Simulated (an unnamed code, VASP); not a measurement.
**Cross-check of AgI between VASP and the unnamed code**

Wanted: the spread between two codes on one cell, functional and k mesh.

Calculated with the unnamed code; plane waves, with VASP 6.6.1 beside it; band structure at HSE06.

The database entry behind the starting cell differs from later determinations by our own check (about 0.3 % short), so it need not match the best structure at ambient conditions.

## Step 1: Set-up

The structure is cubic, space group F-43m (No. 216). Conventional cell: a = 6.473 Å, b = 6.473 Å, c = 6.473 Å, α = 90.00°, β = 90.00°, γ = 90.00°. Nearest to Ag lie 4 I at 2.80 Å. Nearest to I lie 4 Ag at 2.80 Å. Farther neighbours and most contacts between anions are not listed.

## Step 2: VASP: band structure, HSE06

Levels along a path test the potential and the projectors away from the mesh points.

Lines of VASP's logs that name or quote its potential files are left out.

The run reads the wave functions of an earlier VASP run, which isn't shown here.

Input file INCAR:

```
SYSTEM = AgI
PREC = Accurate
ENCUT = 400
EDIFF = 1E-06
NELM = 100
ISMEAR = 0
SIGMA = 0.02
LREAL = .FALSE.
ALGO = Normal
LHFCALC = .TRUE.
AEXX = 0.25
GGA = PE
HFSCREEN = 0.2
LASPH = .TRUE.
NBANDS = 15
PRECFOCK = Fast
LORBIT = 11
LWAVE = .FALSE.
LCHARG = .FALSE.
KPAR = 4
```

Input file POSCAR:

```
AgI
1.0
    0.0000000000      3.2365000000      3.2365000000
    3.2365000000      0.0000000000      3.2365000000
    3.2365000000      3.2365000000      0.0000000000
Ag I
1 1
Direct
    0.0000000000      0.0000000000      0.0000000000
    0.2500000000      0.2500000000      0.2500000000
```

Input file KPOINTS:

```
Automatic mesh
0
Gamma
4 4 4
0 0 0
```

Input file KPOINTS_OPT:

```
Line mode
6
Line-mode
Reciprocal
  0.00000000   0.00000000   0.00000000 GAMMA
  0.50000000   0.00000000   0.50000000 X

  0.50000000   0.00000000   0.50000000 X
  0.50000000   0.25000000   0.75000000 W

  0.50000000   0.25000000   0.75000000 W
  0.37500000   0.37500000   0.75000000 K

  0.37500000   0.37500000   0.75000000 K
  0.00000000   0.00000000   0.00000000 GAMMA

  0.00000000   0.00000000   0.00000000 GAMMA
  0.50000000   0.50000000   0.50000000 L

  0.50000000   0.50000000   0.50000000 L
  0.62500000   0.25000000   0.62500000 U

  0.62500000   0.25000000   0.62500000 U
  0.50000000   0.25000000   0.75000000 W

  0.50000000   0.25000000   0.75000000 W
  0.50000000   0.50000000   0.50000000 L

  0.50000000   0.50000000   0.50000000 L
  0.37500000   0.37500000   0.75000000 K

  0.62500000   0.25000000   0.62500000 U
  0.50000000   0.00000000   0.50000000 X
```

Potentials, in the order of the species: Ag and I (PBE family, release 64).

Command:

```sh
mpirun -np 4 vasp_std
```

Numbers of over 12 decimals in the logs are rounded to 6 here.

The log of the run:

```text
[banner, memory and clock lines left out]
running    4 mpi-ranks, on    1 nodes
 distrk:  each k-point on    1 cores,    4 groups
 distr:  one band on    1 cores,    1 groups

 POSCAR found type information on POSCAR AgI
 POSCAR found :  2 types and       2 ions
 LDA part: xc-table for (Slater+PW92), standard interpolation
 found WAVECAR, reading the header
 POSCAR, INCAR and KPOINTS ok, starting setup
 FFT: planning ... GRIDC
 FFT: planning ... GRID_SOFT
 FFT: planning ... GRID
 reading WAVECAR
 the WAVECAR file was read successfully
 initial charge from wavefunction
 entering main loop
       N       E                     dE             d eps       ncg     rms          rms(c)
DAV:   1    -0.571476548917E+01   -0.57148E+01   -0.49933E-01   240   0.848E+00    0.308E+00
DAV:   2    -0.571369652206E+01    0.10690E-02   -0.93456E-02   275   0.362E+00    0.260E+00
DAV:   3    -0.571336767131E+01    0.32885E-03   -0.91364E-03   282   0.111E+00    0.160E+00
DAV:   4    -0.571332269951E+01    0.44972E-04   -0.56159E-04   282   0.174E-01    0.859E-01
DAV:   5    -0.571323541575E+01    0.87284E-04   -0.51523E-05   316   0.936E-02    0.496E-01
DAV:   6    -0.571321491140E+01    0.20504E-04   -0.25438E-05   275   0.407E-02    0.288E-01
DAV:   7    -0.571321008784E+01    0.48236E-05   -0.53400E-06   308   0.171E-02    0.173E-01
DAV:   8    -0.571320916394E+01    0.92390E-06   -0.14390E-06   261   0.875E-03
   1 F= -.57132092E+01 E0= -.57132092E+01  d E =-.251869E-22
 Start KPOINTS_OPT (optional k-point list driver)
k-point batch [1-8\60]
       N       E                     dE             ncg
DAV:   1     0.595515145739E+03   -0.21563E+04      248
DAV:   2    -0.229430244593E+03   -0.82495E+03      261
DAV:   3    -0.270236994173E+03   -0.40807E+02      282
DAV:   4    -0.270949925092E+03   -0.71293E+00      381
DAV:   5    -0.270955191838E+03   -0.52667E-02      304
DAV:   6    -0.270955229514E+03   -0.37676E-04      352
DAV:   7    -0.270955229757E+03   -0.24340E-06      225
[...]
k-point batch [57-60\60]
       N       E                     dE             ncg
DAV:   1     0.225457894426E+04   -0.18425E+04      120
DAV:   2     0.185279985727E+04   -0.40178E+03      141
DAV:   3     0.183445063219E+04   -0.18349E+02      141
DAV:   4     0.183409778841E+04   -0.35284E+00      201
DAV:   5     0.183409492662E+04   -0.28618E-02      148
DAV:   6     0.183409490423E+04   -0.22387E-04      180
DAV:   7     0.183409490410E+04   -0.12715E-06      116
```

Hardware: 4 MPI ranks of Intel Xeon Platinum 8488C (Sapphire Rapids), shared host.

Parts of OUTCAR (step 2):

```text
ion  position               nearest neighbor table
   1  0.000  0.000  0.000-   2 2.80   2 2.80   2 2.80   2 2.80
   2  0.250  0.250  0.250-   1 2.80   1 2.80   1 2.80   1 2.80

  LATTYP: Found a face centered cubic cell.
 ALAT       =     6.4730000000

 Subroutine GETGRP returns: Found 24 space group operations
 (whereof 24 operations were pure point group operations)

The static configuration has the point symmetry T_d .

 Found      8 irreducible k-points:

   k-points           NKPTS =      8   k-points in BZ     NKDIM =     64   number of bands    NBANDS=     15

   dimension x,y,z NGX =    30 NGY =   30 NGZ =   30
   dimension x,y,z NGXF=    60 NGYF=   60 NGZF=   60

   ENCUT  =  400.0 eV  29.40 Ry    5.42 a.u.   7.46  7.46  7.46*2*pi/ulx,y,z

   NELECT =      18.0000    total number of electrons

 k-points in reciprocal lattice and weights: Automatic mesh
   0.00000000  0.00000000  0.00000000       0.016
   0.25000000  0.00000000  0.00000000       0.125
   0.50000000  0.00000000  0.00000000       0.062
   0.25000000  0.25000000  0.00000000       0.094
   0.50000000  0.25000000  0.00000000       0.375
  -0.25000000  0.25000000  0.00000000       0.188
   0.50000000  0.50000000  0.00000000       0.047
  -0.25000000  0.50000000  0.25000000       0.094

  exchange ACFDT corr.  =         0.00000000  see jH, gK, PRB 81, 115126

 average (electrostatic) potential at core
       1 -68.2590       2 -88.9545

 E-fermi :   2.6288

 k-point     1 :       0.0000    0.0000    0.0000
  band No.  band energies     occupation
    ...
      5      -1.2890      2.00000
      6      -1.2890      2.00000
      7       2.4954      2.00000
      8       2.4954      2.00000
      9       2.4954      2.00000
     10       4.9876      0.00000
     11       9.4194      0.00000
     12       9.4194      0.00000
     13       9.4194      0.00000
     14      12.8266      0.00000
    ...

 k-point     2 :       0.2500    0.0000    0.0000
  band No.  band energies     occupation
    ...
      5      -1.2925      2.00000
      6      -1.2925      2.00000
      7       0.5846      2.00000
      8       2.0944      2.00000
      9       2.0944      2.00000
     10       6.2857      0.00000
     11       9.3703      0.00000
     12       9.9021      0.00000
     13       9.9021      0.00000
     14      12.9633      0.00000
    ...

 k-point     3 :       0.5000    0.0000    0.0000
  band No.  band energies     occupation
    ...
      5      -1.2615      2.00000
      6      -1.2615      2.00000
      7      -1.1345      2.00000
      8       1.7087      2.00000
      9       1.7087      2.00000
     10       6.4348      0.00000
     11       9.8867      0.00000
     12       9.8867      0.00000
     13      10.9206      0.00000
     14      13.0197      0.00000
    ...

  energy-cutoff  :      400.00
  volume of cell :       67.80
      direct lattice vectors                 reciprocal lattice vectors
     0.000000000  3.236500000  3.236500000    -0.154487873  0.154487873  0.154487873
     3.236500000  0.000000000  3.236500000     0.154487873 -0.154487873  0.154487873
     3.236500000  3.236500000  0.000000000     0.154487873  0.154487873 -0.154487873

 POSITION                                       TOTAL-FORCE (eV/Angst)
 -----------------------------------------------------------------------------------
      0.00000      0.00000      0.00000        -0.000000     -0.000000     -0.000000
      1.61825      1.61825      1.61825         0.000000      0.000000      0.000000
 -----------------------------------------------------------------------------------
    total drift:                               -0.000038     -0.000030     -0.000061

  FREE ENERGIE OF THE ION-ELECTRON SYSTEM (eV)
  ---------------------------------------------------
  free  energy   TOTEN  =        -5.7132091639 eV

  energy  without entropy=       -5.7132091639  energy(sigma->0) =       -5.71320916

 total charge
# of ion       s       p       d       tot
------------------------------------------
    1        0.292   0.224   9.366   9.882
    2        1.493   2.870   0.031   4.394
--------------------------------------------------
tot          1.784   3.094   9.397  14.275

[... 3 further parts left out ...]
```

The k-mesh is coarse for exact exchange; levels may shift by about 0.1 eV on a finer one. Spin-orbit coupling is off here; with elements this heavy it splits and shifts levels by tenths of an eV or more.

(Part 1 of 2 ends here.)

[Lines on the potential files, build, host, timing and source positions are cut from VASP's logs without a mark.]

[Logs are printed without paths, hosts, clocks, repeated set-up lines and the standing remarks that a program may print on its own settings, such as how far it seeks lower states.]

[Hosts, paths, dates, database ids (printed as entryN), source tags and the programs' standing remarks are cut or masked in the printed files.]
